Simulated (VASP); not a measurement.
# PdRh (R-3m) in VASP: a series of runs

Runs on PdRh. Level: PBEsol. Tasks: single point.

Everything below comes from runs of VASP 6.6.1. Logs are shortened: lines on timing, memory, paths and dates and some standing lists are left out, and cuts for length are marked.

## (1) The cell of the first run

It takes space group R-3m (No. 166, trigonal). The conventional cell has a = 2.758 Å, b = 2.758 Å, c = 13.486 Å, α = 90.00°, β = 90.00°, γ = 120.00°. Within 3.6 Å of Pd (site symmetry -3m) lie 6 Rh at 2.75 Å and 6 Pd at 2.76 Å. Within 3.6 Å of Rh (site symmetry -3m) lie 6 Pd at 2.75 Å and 6 Rh at 2.76 Å.

## (2) Single point, PBEsol

The input, INCAR:

```
PREC = Accurate
ENCUT = 520
EDIFF = 1E-7
ISMEAR = -1
SIGMA = 0.1
LREAL = F
LASPH = T
NELM = 100
ALGO = Normal
ISIF = 2
LWAVE = F
LCHARG = F
GGA = PS
NBANDS = 20
```

The input, KPOINTS:

```
Automatic mesh
0
Gamma
  12 12 12
```

The input, POSCAR:

```
PdRh
1.0
    1.3792149700      0.7962901400      4.4952460500
   -1.3792149700      0.7962901400      4.4952460500
    0.0000000000     -1.5925802700      4.4952460500
Pd Rh
1 1
Direct
    0.0000000000      0.0000000000      0.0000000000
    0.5000000000      0.5000000000      0.5000000000
```

Potentials or basis: VASP PAW PBE potentials, release 64 (Pd, Rh_pv).

The run is started by

```console
> cat potpaw_PBE.64/Pd/POTCAR potpaw_PBE.64/Rh_pv/POTCAR > POTCAR
> mpirun -np 1 vasp_std > vasp.out
```

OUTCAR:

```text
PREC = Accurate
   ENCUT = 520
   EDIFF = 1E-7
   ISMEAR = -1
   LREAL = F
   LASPH = T
   NELM = 100
   ISIF = 2
   GGA = PS

 ion  position               nearest neighbor table
   1  0.000  0.000  0.000-   2 2.75   2 2.75   2 2.75   2 2.75   2 2.75   2 2.75
   2  0.500  0.500  0.500-   1 2.75   1 2.75   1 2.75   1 2.75   1 2.75   1 2.75

  LATTYP: Found a trigonal (rhomboedric) cell.
 ALAT       =     4.7690197075
 COS(alpha) =     0.8327232091

  Lattice vectors:

 A1 = (   1.3792149700,   0.7962901400,   4.4952460500)
 A2 = (  -1.3792149700,   0.7962901400,   4.4952460500)
 A3 = (   0.0000000000,  -1.5925802700,   4.4952460500)

Analysis of symmetry for initial positions (statically):
=====================================================================
 Subroutine PRICEL returns:
 Original cell was already a primitive cell.

 Routine SETGRP: Setting up the symmetry group for a
 trigonal (rhombohedral) supercell.

 Subroutine GETGRP returns: Found 12 space group operations
 (whereof 12 operations were pure point group operations)
 out of a pool of 12 trial point group operations.

The static configuration has the point symmetry D_3d.

Analysis of symmetry for dynamics (positions and initial velocities):
=====================================================================
 Subroutine PRICEL returns:
 Original cell was already a primitive cell.

 Routine SETGRP: Setting up the symmetry group for a
 trigonal (rhombohedral) supercell.

 Subroutine GETGRP returns: Found 12 space group operations
 (whereof 12 operations were pure point group operations)
 out of a pool of 12 trial point group operations.

The dynamic configuration has the point symmetry D_3d.

 Subroutine INISYM returns: Found 12 space group operations
 (whereof 12 operations are pure point group operations),
 and found     1 'primitive' translations

----------------------------------------------------------------------------------------

                                     Primitive cell

  volume of cell :      29.6216

  direct lattice vectors                    reciprocal lattice vectors
     1.379214970  0.796290140  4.495246050     0.362525067  0.209303945  0.074152411
    -1.379214970  0.796290140  4.495246050    -0.362525067  0.209303945  0.074152411
     0.000000000 -1.592580270  4.495246050     0.000000000 -0.418607889  0.074152411

  length of vectors
     4.769019708  4.769019708  4.769019707     0.425124859  0.425124859  0.425124858

  position of ions in fractional coordinates (direct lattice)
     0.000000000  0.000000000  0.000000000
     0.500000000  0.500000000  0.500000000

  ion indices of the primitive-cell ions
   primitive index   ion index
                 1           1
                 2           2

----------------------------------------------------------------------------------------

 KPOINTS: Automatic mesh

Automatic generation of k-mesh.
 Grid dimensions read from file:
 generate k-points for:   12   12   12

 Generating k-lattice:

  Cartesian coordinates                     Fractional coordinates (reciprocal lattice)
     0.030210422  0.017441995  0.006179368     0.083333333  0.000000000  0.000000000
    -0.030210422  0.017441995  0.006179368     0.000000000  0.083333333  0.000000000
     0.000000000 -0.034883991  0.006179368     0.000000000  0.000000000  0.083333333

  Length of vectors
     0.035427072  0.035427072  0.035427072

  Shift w.r.t. Gamma in fractional coordinates (k-lattice)
     0.000000000  0.000000000  0.000000000

 Subroutine IBZKPT returns following result:
 ===========================================

 Found    189 irreducible k-points:

 Following reciprocal coordinates:
            Coordinates               Weight
  0.000000  0.000000  0.000000      1.000000
  0.083333 -0.000000 -0.000000      6.000000
  0.166667  0.000000  0.000000      6.000000
  0.250000 -0.000000  0.000000      6.000000
  0.333333 -0.000000  0.000000      6.000000
  0.416667  0.000000  0.000000      6.000000
[... 16 lines left out ...]
  0.500000  0.166667  0.000000     12.000000
 -0.416667  0.166667  0.000000     12.000000
 [... further k-points ...]
   k-points           NKPTS =    189   k-points in BZ     NKDIM =    189   number of bands    NBANDS=     20
   number of dos      NEDOS =    301   number of ions     NIONS =      2
   total plane-waves  NPLWV =  46656
   dimension x,y,z NGX =    36 NGY =   36 NGZ =   36
   dimension x,y,z NGXF=    72 NGYF=   72 NGZF=   72
   ions per type =               1   1
   NGX,Y,Z   is equivalent  to a cutoff of  12.55, 12.55, 12.55 a.u.
   NGXF,Y,Z  is equivalent  to a cutoff of  25.10, 25.10, 25.10 a.u.
 SYSTEM =  unknown system
   PREC   = accura    normal or accurate (medium, high low for compatibility)
   ISTART =      0    job   : 0-new  1-cont  2-samecut
   ICHARG =      2    charge: 1-file 2-atom 10-const
   ISPIN  =      1    spin polarized calculation?
   LNONCOLLINEAR =      F non collinear calculations
   LSORBIT =      F    spin-orbit coupling
   LASPH  =      T    aspherical Exc in radial PAW
   ENCUT  =  520.0 eV  38.22 Ry    6.18 a.u.   8.87  8.87  8.87*2*pi/ulx,y,z
   NELM   =    100;   NELMIN=  2; NELMDL= -5     # of ELM steps
   EDIFF  = 0.1E-06   stopping-criterion for ELM
   LREAL  =      F    real-space projection
   EDIFFG = 0.1E-05   stopping-criterion for IOM
   NSW    =      0    number of steps for IOM
   IBRION =     -1    ionic relax: 0-MD 1-quasi-New 2-CG
   NFREE  =      0    steps in history (QN), initial steepest desc. (CG)
   ISIF   =      2    stress and relaxation
   ISYM   =      2    0-nonsym 1-usesym 2-fastsym
   POTIM  = 0.5000    time-step for ionic-motion
   TEBEG  =    0.0;   TEEND  =   0.0 temperature during run
   PSTRESS=    0.0 pullay stress
   NELECT =      25.0000    total number of electrons
   NUPDOWN=      -1.0000    fix difference up-down
   EMIN   =  10.00;   EMAX   =-10.00  energy-range for DOS
   EFERMI =   0.00;   METHOD = LEGACY
   ISMEAR =    -1;   SIGMA  =   0.10  broadening in eV -4-tet -1-fermi 0-gaus
   EFERMI_NEDOS =   21; number of points for ismear=-14 and -15
   IALGO  =     38    algorithm
   IMIX   =      4    mixing-type and parameters
     AMIX     =   0.40;   BMIX     =  1.00
     AMIX_MAG =   1.60;   BMIX_MAG =  1.00
  volume/ion in A,a.u.               =      14.81        99.95
  Fermi-wavevector in a.u.,A,eV,Ry     =   1.547102  2.923598 32.565861  2.393523
  Thomas-Fermi vector in A             =   2.652243
   LORBIT       =      0    0 simple, 1 ext, 2 COOP (PROOUT), +10 PAW based schemes
   GGA     = PS    functional components
   LHFCALC =     F    Hartree Fock is set to
   AEXX    =    0.0000 exact exchange contribution
   IVDW    =     0    specifies the selected vdW correction
   LEPSILON=     F    determine dielectric tensor
   LRPA    =     F    only Hartree local field effects (RPA)
 non-spin polarized calculation
  energy-cutoff  :      520.00
  volume of cell :       29.62
 maximum number of plane-waves:       820
   NGX = 17   NGY = 17   NGZ = 17

 number of electron      24.9999997 magnetization

 Free energy of the ion-electron system (eV)
  ---------------------------------------------------
  ext. energy  EPLUGINS =         0.00000000
  ---------------------------------------------------
  free energy    TOTEN  =       -13.92540701 eV

  energy without entropy =      -13.80165796  energy(sigma->0) =      -13.86353248

 E-fermi :  10.0331     XC(G=0): -13.5522

 val. band max:       10.0258854499   @ k =  -0.3333   0.3333   0.3333
 cond. band min:      10.0372754172   @ k =  -0.2500   0.4167   0.2500
 fundamental gap:      0.0113899673
 Fermi energy:        10.0330874955

 k-point     1 :       0.0000    0.0000    0.0000
  band No.  band energies     occupation
      1     -36.1873      2.00000
      2     -36.0055      2.00000
      3     -36.0055      2.00000
      4       2.6350      2.00000
      5       4.5433      2.00000
      6       6.9921      2.00000
[... 12 lines left out ...]
     19      30.6474      0.00000
     20      30.6474      0.00000

 k-point     2 :       0.0833   -0.0000   -0.0000
  band No.  band energies     occupation
      1     -36.1836      2.00000
      2     -36.0349      2.00000
      3     -36.0126      2.00000
      4       2.8684      2.00000
      5       4.7185      2.00000
      6       6.8797      2.00000
[... 12 lines left out ...]
     19      29.5879      0.00000
     20      30.3654      0.00000

 k-point     3 :       0.1667    0.0000    0.0000
  band No.  band energies     occupation
      1     -36.1735      2.00000
      2     -36.1148      2.00000
      3     -36.0318      2.00000
      4       3.5219      2.00000
      5       5.1761      2.00000
      6       6.6029      2.00000
[... 12 lines left out ...]
     19      28.3254      0.00000
     20      28.6457      0.00000

 k-point     4 :       0.2500   -0.0000    0.0000
  band No.  band energies     occupation
      1     -36.2228      2.00000
      2     -36.1597      2.00000
      3     -36.0581      2.00000
      4       4.4149      2.00000
      5       5.5975      2.00000
      6       6.3772      2.00000
[... 12 lines left out ...]
     19      28.2383      0.00000
     20      28.6131      0.00000

 k-point     5 :       0.3333   -0.0000    0.0000
  band No.  band energies     occupation
      1     -36.3296      2.00000
      2     -36.1458      2.00000
      3     -36.0843      2.00000
      4       5.1036      2.00000
      5       5.5513      2.00000
      6       6.1328      2.00000
[... 12 lines left out ...]
     19      27.5515      0.00000
     20      27.9031      0.00000

 k-point     6 :       0.4167    0.0000    0.0000
  band No.  band energies     occupation
      1     -36.4070      2.00000
      2     -36.1356      2.00000
      3     -36.1033      2.00000
      4       5.2103      2.00000
      5       5.4397      2.00000
      6       5.9687      2.00000
[... 12 lines left out ...]
     19      26.6475      0.00000
     20      26.7995      0.00000

 k-point     7 :       0.5000   -0.0000    0.0000
  band No.  band energies     occupation
      1     -36.4352      2.00000
      2     -36.1318      2.00000
      3     -36.1103      2.00000
      4       5.1778      2.00000
      5       5.3981      2.00000
      6       5.9007      2.00000
[... 12 lines left out ...]
     19      24.9629      0.00000
     20      26.6887      0.00000
[... 277 lines left out ...]
 k-point    20 :       0.2500    0.1667    0.0000
  band No.  band energies     occupation
      1     -36.1781      2.00000
      2     -36.1648      2.00000
      3     -36.0538      2.00000
      4       4.1441      2.00000
      5       5.4207      2.00000
      6       6.3462      2.00000
[... 12 lines left out ...]
     19      26.1543      0.00000
     20      27.8868      0.00000

 k-point    21 :       0.3333    0.1667   -0.0000
  band No.  band energies     occupation
      1     -36.2558      2.00000
      2     -36.1526      2.00000
      3     -36.0919      2.00000
      4       4.9120      2.00000
      5       5.8444      2.00000
      6       6.1008      2.00000
[... 12 lines left out ...]
     19      25.1413      0.00000
     20      27.2645      0.00000

 k-point    22 :       0.4167    0.1667   -0.0000
  band No.  band energies     occupation
      1     -36.3290      2.00000
      2     -36.1404      2.00000
      3     -36.1340      2.00000
      4       5.5836      2.00000
      5       5.8628      2.00000
      6       6.0797      2.00000
[... 12 lines left out ...]
     19      24.4434      0.00000
     20      25.3436      0.00000

 k-point    23 :       0.5000    0.1667    0.0000
  band No.  band energies     occupation
      1     -36.3809      2.00000
      2     -36.1661      2.00000
      3     -36.1314      2.00000
      4       5.7813      2.00000
      5       5.8296      2.00000
      6       5.9977      2.00000
[... 12 lines left out ...]
     19      23.6299      0.00000
     20      24.1420      0.00000

 k-point    24 :      -0.4167    0.1667    0.0000
  band No.  band energies     occupation
      1     -36.3996      2.00000
      2     -36.1780      2.00000
      3     -36.1280      2.00000
      4       5.6280      2.00000
      5       5.7757      2.00000
      6       6.0030      2.00000
[... 12 lines left out ...]
     19      23.7847      0.00000
     20      24.0875      0.00000

 [... further k-points ...]
[... 5 lines left out ...]
  --------------------------------------------------------------------------------------
  -------------------------------------------------------------------------------------
  Total       -2.1447574     -2.1447574     -2.1725591     -0.0000000     -0.0000000      0.0000000
  in kB     -116.0060774   -116.0060781   -117.5098205     -0.0000000     -0.0000001      0.0000000
  external PRESSURE =    -116.5073253 kB  Pullay stress =       0.0000000 kB

 VOLUME and BASIS-vectors are now :
 -----------------------------------------------------------------------------
  energy-cutoff  :      520.00
  volume of cell :       29.62
      direct lattice vectors                 reciprocal lattice vectors
     1.379214970  0.796290140  4.495246050     0.362525067  0.209303945  0.074152411
    -1.379214970  0.796290140  4.495246050    -0.362525067  0.209303945  0.074152411
     0.000000000 -1.592580270  4.495246050     0.000000000 -0.418607889  0.074152411

 POSITION                                       TOTAL-FORCE (eV/Angst)
 -----------------------------------------------------------------------------------
      0.00000      0.00000      0.00000         0.000000     -0.000000     -0.000000
      0.00000      0.00000      6.74287         0.000000      0.000000      0.000000
 -----------------------------------------------------------------------------------
    total drift:                                0.000000     -0.000000      0.000000

  FREE ENERGIE OF THE ION-ELECTRON SYSTEM (eV)
  ---------------------------------------------------
  free  energy   TOTEN  =       -13.9254070067 eV

  energy  without entropy=      -13.8016579587  energy(sigma->0) =      -13.86353248
```

It took 75 s on 1 thread of Intel Xeon 6975P-C (Granite Rapids), shared host; peak memory 0.28 GiB.

What came out:

```
Free energy : -13.9254 eV
Pressure    : -11.7 GPa
```

Stress tensor (GPa, compression positive):
```
-11.60   0.00   0.00
  0.00 -11.60   0.00
  0.00   0.00 -11.75
```

Caveat: the PAW data sets were made with another functional, which shifts forces and pressure a little.

## (3) Single point, PBEsol

This run uses another cell than the first one, of 15.40 Å³/atom, 1.040 times its volume.

The input, INCAR:

```
SYSTEM = PdRh
PREC = Accurate
ENCUT = 520
EDIFF = 1E-6
ISMEAR = -1
SIGMA = 0.1
LREAL = .FALSE.
LASPH = .TRUE.
NELM = 80
ALGO = Normal
ISIF = 2
LWAVE = .FALSE.
LCHARG = .FALSE.
GGA = PS
NBANDS = 20
```

The input, KPOINTS:

```
Automatic mesh
0
G
  12 12 12
  0 0 0
```

The input, POSCAR:

```
PdRh
1.0
    1.3973646167      0.8067688435      4.5544008080
   -1.3973646167      0.8067688435      4.5544008080
    0.0000000000     -1.6135376769      4.5544008080
Pd Rh
1 1
Direct
    0.0000000000      0.0000000000      0.0000000000
    0.5000000000      0.5000000000      0.5000000000
```

Potentials or basis: VASP PAW PBE potentials, release 64 (Pd, Rh_pv).

The run is started by

```console
> cat potpaw_PBE.64/Pd/POTCAR potpaw_PBE.64/Rh_pv/POTCAR > POTCAR
> mpirun -np 1 vasp_std > vasp.out
```

It took 71 s on 1 thread of Intel Xeon 6975P-C (Granite Rapids), shared host; peak memory 0.29 GiB.

The run converged. Its results:

```yaml
Free_energy: -13.8156 eV
Pressure: -18.0 GPa
```

Levels at points of the mesh, in eV from the Fermi level:
```csv
k point,band 9,band 10,band 11,band 12,band 13,band 14,band 15,band 16
"(0.00, 0.00, 0.00)",-2.59,-2.59,-1.07,-1.07,0.27,0.27,0.88,7.21
"(0.50, 0.00, 0.00)",-1.99,-1.84,-1.05,-0.19,0.74,3.38,3.91,8.69
"(0.50, 0.50, 0.00)",-0.22,0.05,0.31,0.61,0.78,0.87,3.13,7.16
"(0.50, 0.50, 0.50)",-2.54,-2.10,-2.10,-1.35,-1.35,-0.46,-0.46,13.88
```

Caveat: the PAW data sets were made with another functional, which shifts forces and pressure a little.
